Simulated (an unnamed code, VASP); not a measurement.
# Cross-check of K2LiAlH6 between VASP and the unnamed code, part 2 of 2

One calculation is typed for both programs; each brings its own data sets. How far apart do they land? The cell is taken from a series of runs on this material, whose earlier steps may have relaxed, scaled, displaced or heated it; both programs get it as it stands.

VASP 6.6.1 and the unnamed code.

So far: Starting point; the unnamed code: relaxation of cell and atoms, BLYP.

## 3. VASP: relaxation of cell and atoms, BLYP

Level of this step: VASP Kohn-Sham DFT of a periodic cell, BLYP, VASP PAW PBE potentials, recommended; plane waves and PAW (K_sv, Li_sv, Al, H) (VASP).

The same cell, functional (in two slightly different forms), mesh and smearing now go to VASP, with its own data sets.

Lines of VASP's logs that name or quote its potential files are left out.

INCAR

```
SYSTEM = K2LiAlH6
  PREC = Accurate
  ENCUT = 600
  EDIFF = 1E-7
  ISMEAR = 0
  SIGMA = 0.02
  LREAL = .FALSE.
  LASPH = .TRUE.
  NELM = 60
  ALGO = Normal
  ISIF = 3
  LWAVE = .FALSE.
  LCHARG = .FALSE.
  GGA = B5
  ALDAX = 1.0
  AGGAX = 1.0
  AGGAC = 1.0
  ALDAC = 0.0
  IBRION = 2
  NSW = 80
  EDIFFG = -0.005
```

POSCAR

```
K2LiAlH6
1.0
    0.0000000000      3.8803495304      3.8803495304
    3.8803495304      0.0000000000      3.8803495304
    3.8803495304      3.8803495304      0.0000000000
K Li Al H
2 1 1 6
Direct
    0.7500000000      0.7500000000      0.7500000000
    0.2500000000      0.2500000000      0.2500000000
    0.5000000000      0.5000000000      0.5000000000
    0.0000000000      0.0000000000      0.0000000000
    0.7721073600      0.2278926400      0.2278926400
    0.7721073600      0.2278926400      0.7721073600
    0.2278926400      0.7721073600      0.7721073600
    0.2278926400      0.7721073600      0.2278926400
    0.2278926400      0.2278926400      0.7721073600
    0.7721073600      0.7721073600      0.2278926400
```

KPOINTS

```
Automatic mesh
0
G
  6 6 6
  0 0 0
```

Potentials, in the order of the species: K_sv, Li_sv, Al and H (PBE family, release 64).

Run with:

```sh
$ mpirun -np 1 vasp_std > vasp.out
```

Numbers of over 12 decimals in the logs are rounded to 6 here.

The program printed:

```text
[banner, memory and clock lines left out]
POSCAR found type information on POSCAR K LiAlH
 POSCAR found :  4 types and      10 ions
|                                                                             |
|                                                                             |
|     You enforced a specific xc type in the INCAR file but a different       |
|     [... a line on the potential file left out ...]
|     I HOPE YOU KNOW WHAT YOU ARE DOING!                                     |
|                                                                             |

 LDA part: xc-table for (Slater(with rela. corr.)+VWN5), standard interpolation
 POSCAR, INCAR and KPOINTS ok, starting setup
 FFT: planning ... GRIDC
 FFT: planning ... GRID_SOFT
 FFT: planning ... GRID
 WAVECAR not read
 entering main loop
N       E                     dE             d eps       ncg     rms          rms(c)
DAV:   1     0.192703149160E+03    0.19270E+03   -0.14379E+04   672   0.144E+03
DAV:   2    -0.154992478813E+02   -0.20820E+03   -0.19775E+03   812   0.365E+02
DAV:   3    -0.312830062271E+02   -0.15784E+02   -0.15729E+02  1137   0.784E+01
DAV:   4    -0.321751454780E+02   -0.89214E+00   -0.88716E+00   977   0.169E+01
DAV:   5    -0.322409321907E+02   -0.65787E-01   -0.65784E-01  1000   0.319E+00    0.979E+00
DAV:   6    -0.301304514728E+02    0.21105E+01   -0.17085E+00   782   0.677E+00    0.604E+00
DAV:   7    -0.293973855218E+02    0.73307E+00   -0.27215E+00   790   0.715E+00    0.303E+00
DAV:   8    -0.294446060250E+02   -0.47221E-01   -0.35898E-01   915   0.381E+00    0.145E+00
DAV:   9    -0.294320845584E+02    0.12521E-01   -0.29373E-02   926   0.109E+00    0.346E-01
DAV:  10    -0.294326597109E+02   -0.57515E-03   -0.43426E-03  1076   0.316E-01    0.116E-01
DAV:  11    -0.294327837410E+02   -0.12403E-03   -0.41085E-04  1030   0.167E-01    0.455E-02
DAV:  12    -0.294327765735E+02    0.71675E-05   -0.50858E-05   908   0.510E-02    0.115E-02
DAV:  13    -0.294327786908E+02   -0.21173E-05   -0.39752E-06  1110   0.144E-02    0.494E-03
DAV:  14    -0.294327784257E+02    0.26506E-06   -0.57097E-07   807   0.505E-03    0.141E-03
DAV:  15    -0.294327783187E+02    0.10700E-06   -0.11056E-07   582   0.230E-03    0.651E-04
DAV:  16    -0.294327783470E+02   -0.28347E-07   -0.28543E-08   531   0.109E-03
   1 F= -.29432778E+02 E0= -.29432778E+02  d E =-.294328E+02
[...]
2 F= -.29458145E+02 E0= -.29458145E+02  d E =-.253666E-01
[...]
3 F= -.29467948E+02 E0= -.29467948E+02  d E =-.351692E-01
[...]
4 F= -.29472349E+02 E0= -.29472349E+02  d E =-.440157E-02
[...]
5 F= -.29475901E+02 E0= -.29475901E+02  d E =-.795393E-02
[...]
6 F= -.29476284E+02 E0= -.29476284E+02  d E =-.833648E-02
       N       E                     dE             d eps       ncg     rms          rms(c)
DAV:   1    -0.294766367184E+02   -0.35273E-03   -0.82428E-03   722   0.764E-01    0.144E-01
DAV:   2    -0.294764189439E+02    0.21777E-03   -0.77008E-04   890   0.240E-01    0.532E-02
DAV:   3    -0.294763459966E+02    0.72947E-04   -0.15024E-04   850   0.958E-02    0.493E-02
DAV:   4    -0.294763442405E+02    0.17561E-05   -0.54421E-05  1052   0.263E-02    0.110E-02
DAV:   5    -0.294763447069E+02   -0.46638E-06   -0.46541E-06  1300   0.118E-02    0.309E-03
DAV:   6    -0.294763447510E+02   -0.44147E-07   -0.68296E-08   697   0.212E-03
   7 F= -.29476345E+02 E0= -.29476345E+02  d E =-.607480E-04
[... lines that VASP prints between these steps are left out, but for these:]
 ZBRENT: extrapolating
 reached required accuracy - stopping structural energy minimisation
```

Hardware: 1 MPI rank of an x86-64 processor (model not recorded), shared host.

From OUTCAR (step 3):

```text
 ion  position               nearest neighbor table
   1  0.750  0.750  0.750-   4 3.36   4 3.36   4 3.36   4 3.36
   2  0.250  0.250  0.250-   4 3.36   4 3.36   4 3.36   4 3.36
   3  0.500  0.500  0.500-
   4  0.000  0.000  0.000-   5 1.77   6 1.77   7 1.77   8 1.77   9 1.77  10 1.77   1 3.36   1 3.36
                             1 3.36   2 3.36   1 3.36   2 3.36   2 3.36   2 3.36
   5  0.772  0.228  0.228-   4 1.77
   6  0.772  0.228  0.772-   4 1.77
   7  0.228  0.772  0.772-   4 1.77
   8  0.228  0.772  0.228-   4 1.77
   9  0.228  0.228  0.772-   4 1.77
  10  0.772  0.772  0.228-   4 1.77

----------------------------------------------------------------------------------------

  volume of cell :     116.8537

  direct lattice vectors                    reciprocal lattice vectors
     0.000000000  3.880349530  3.880349530    -0.128854372  0.128854372  0.128854372
     3.880349530  0.000000000  3.880349530     0.128854372 -0.128854372  0.128854372
     3.880349530  3.880349530  0.000000000     0.128854372  0.128854372 -0.128854372

 Following reciprocal coordinates:
            Coordinates               Weight
  0.000000  0.000000  0.000000      1.000000
  0.166667  0.000000  0.000000      8.000000
  0.333333  0.000000  0.000000      8.000000
  0.500000  0.000000  0.000000      4.000000
  0.166667  0.166667  0.000000      6.000000
  0.333333  0.166667  0.000000     24.000000
[...]
band No.  band energies     occupation
      1     -45.6421      2.00000
      2     -28.6481      2.00000
      3     -28.6365      2.00000
      4     -12.3691      2.00000
      5     -12.3025      2.00000
      6     -12.2758      2.00000
      7     -12.2612      2.00000
      8     -12.2418      2.00000
      9     -12.1707      2.00000
     10      -5.3724      2.00000
     11      -2.8226      2.00000
     12      -2.1319      2.00000
     13      -1.7980      2.00000
     14      -0.6223      2.00000
     15      -0.5150      2.00000
     16       4.2916      0.00000
     17       5.3182      0.00000
     18       6.1510      0.00000
     19       6.5001      0.00000
     20       6.6402      0.00000
     21       6.9522      0.00000

 k-point     9 :      -0.1667    0.1667    0.0000
  band No.  band energies     occupation
      1     -45.6421      2.00000
      2     -28.6560      2.00000
      3     -28.6292      2.00000
      4     -12.3515      2.00000
      5     -12.2953      2.00000
      6     -12.2809      2.00000
      7     -12.2497      2.00000
      8     -12.2283      2.00000
      9     -12.1666      2.00000
     10      -5.6475      2.00000
     11      -2.5739      2.00000
     12      -2.2012      2.00000
     13      -1.9587      2.00000
     14      -0.5057      2.00000
     15      -0.2157      2.00000
     16       3.8450      0.00000
     17       5.7095      0.00000
     18       5.8025      0.00000
     19       6.1316      0.00000
     20       6.5340      0.00000
     21       7.0368      0.00000

 k-point    10 :       0.3333    0.3333    0.0000
  band No.  band energies     occupation
      1     -45.6421      2.00000
      2     -28.6524      2.00000
      3     -28.6323      2.00000
      4     -12.3828      2.00000
      5     -12.3639      2.00000
      6     -12.3639      2.00000
      7     -12.1823      2.00000
      8     -12.1607      2.00000
      9     -12.1607      2.00000
     10      -5.3864      2.00000
     11      -2.6104      2.00000
     12      -2.0980      2.00000
     13      -2.0980      2.00000
     14      -1.1930      2.00000
     15       0.2266      2.00000
     16       4.8927      0.00000
     17       4.9436      0.00000
     18       5.7682      0.00000
     19       5.7682      0.00000
     20       6.9574      0.00000
     21       7.2033      0.00000

 k-point    11 :       0.5000    0.3333    0.0000
  band No.  band energies     occupation
      1     -45.6421      2.00000
      2     -28.6480      2.00000
      3     -28.6364      2.00000
      4     -12.4226      2.00000
      5     -12.3666      2.00000
      6     -12.3608      2.00000
      7     -12.1731      2.00000
      8     -12.1680      2.00000
      9     -12.1503      2.00000
     10      -5.2021      2.00000
     11      -2.6973      2.00000
     12      -2.2170      2.00000
     13      -2.0077      2.00000
     14      -1.2362      2.00000
     15       0.0961      2.00000
     16       4.7654      0.00000
     17       5.5231      0.00000
     18       5.8097      0.00000
     19       6.1101      0.00000
     20       6.5951      0.00000
     21       7.2923      0.00000

------------------------ aborting loop because EDIFF is reached ----------------------------------------

  FORCE on cell =-STRESS in cart. coord.  units (eV):
  Direction    XX          YY          ZZ          XY          YZ          ZX
  --------------------------------------------------------------------------------------
  augment    36.91681    36.91681    36.91681     0.00004     0.00004     0.00004
  -------------------------------------------------------------------------------------
  Total        0.0052159      0.0052159      0.0052159      0.0000000      0.0000000     -0.0000000
  in kB        0.0672895      0.0672895      0.0672895      0.0000000      0.0000000     -0.0000000
  external PRESSURE =       0.0672895 kB  Pullay stress =       0.0000000 kB

 VOLUME and BASIS-vectors are now :
 -----------------------------------------------------------------------------
  energy-cutoff  :      600.00
  volume of cell :      124.19
      direct lattice vectors                 reciprocal lattice vectors
     0.000000000  3.959930786  3.959930786    -0.126264833  0.126264833  0.126264833
     3.959930786  0.000000000  3.959930786     0.126264833 -0.126264833  0.126264833
     3.959930786  3.959930786  0.000000000     0.126264833  0.126264833 -0.126264833

 POSITION                                       TOTAL-FORCE (eV/Angst)
 -----------------------------------------------------------------------------------
      5.93990      5.93990      5.93990        -0.000000     -0.000000      0.000000
      1.97997      1.97997      1.97997        -0.000000      0.000000      0.000000
      3.95993      3.95993      3.95993        -0.000000      0.000000      0.000000
      0.00000      0.00000      0.00000        -0.000000      0.000000      0.000000
      1.78815      3.95993      3.95993         0.000562      0.000000      0.000000
      3.95993      6.13171      3.95993        -0.000000     -0.000562      0.000000
      6.13171      3.95993      3.95993        -0.000562      0.000000      0.000000
      3.95993      1.78815      3.95993        -0.000000      0.000562      0.000000
      3.95993      3.95993      1.78815        -0.000000      0.000000      0.000562
      3.95993      3.95993      6.13171        -0.000000      0.000000     -0.000562
 -----------------------------------------------------------------------------------
    total drift:                               -0.000000     -0.000000      0.000000

  FREE ENERGIE OF THE ION-ELECTRON SYSTEM (eV)
  ---------------------------------------------------
  free  energy   TOTEN  =       -29.4763447510 eV

  energy  without entropy=      -29.4763447510  energy(sigma->0) =      -29.47634475

 reached required accuracy - stopping structural energy minimisation

[... 5 further parts left out ...]
```

## 4. Comparison

Known differences besides the potentials themselves: the cutoff is 420 eV in the unnamed code and 600 eV in VASP; the unnamed code makes its cores anew for this functional, VASP keeps those of its PBE data sets; VASP's log shows a relativistic correction to its local exchange, the unnamed code's none; the unnamed code adds a Pulay correction to the stress that steers its cell, VASP none. Total energies have different zeros and are not compared.

The two programs side by side:

```csv
quantity,unnamed code,VASP,difference
volume (Å³),123.97,124.19,-0.18 %
"edge a after relaxation, in the typed setting (Å)",5.597,5.600,-0.06 %
```

## 5. Outcome

```yaml
difference_in_volume_relaxation_of_cell_and_atoms_blyp: -0.18 %
```

**Reading.** The difference in volume is -0.18 % (relaxation of cell and atoms, BLYP), within the 1.2 % picked in this series as the mark of a large difference, as far as the stopping tolerances let one tell. How closely two codes agree says nothing of how well the functional describes the real material.

[Lines on the potential files, build, host, timing and source positions are cut from VASP's logs without a mark.]

[Logs are printed without paths, hosts, clocks, repeated set-up lines and the standing remarks that a program may print on its own settings, such as how far it seeks lower states.]

[Hosts, paths, dates, database ids (printed as entryN), source tags and the programs' standing remarks are cut or masked in the printed files.]

[VASP runs that did not converge can be left out without a line of their own.]
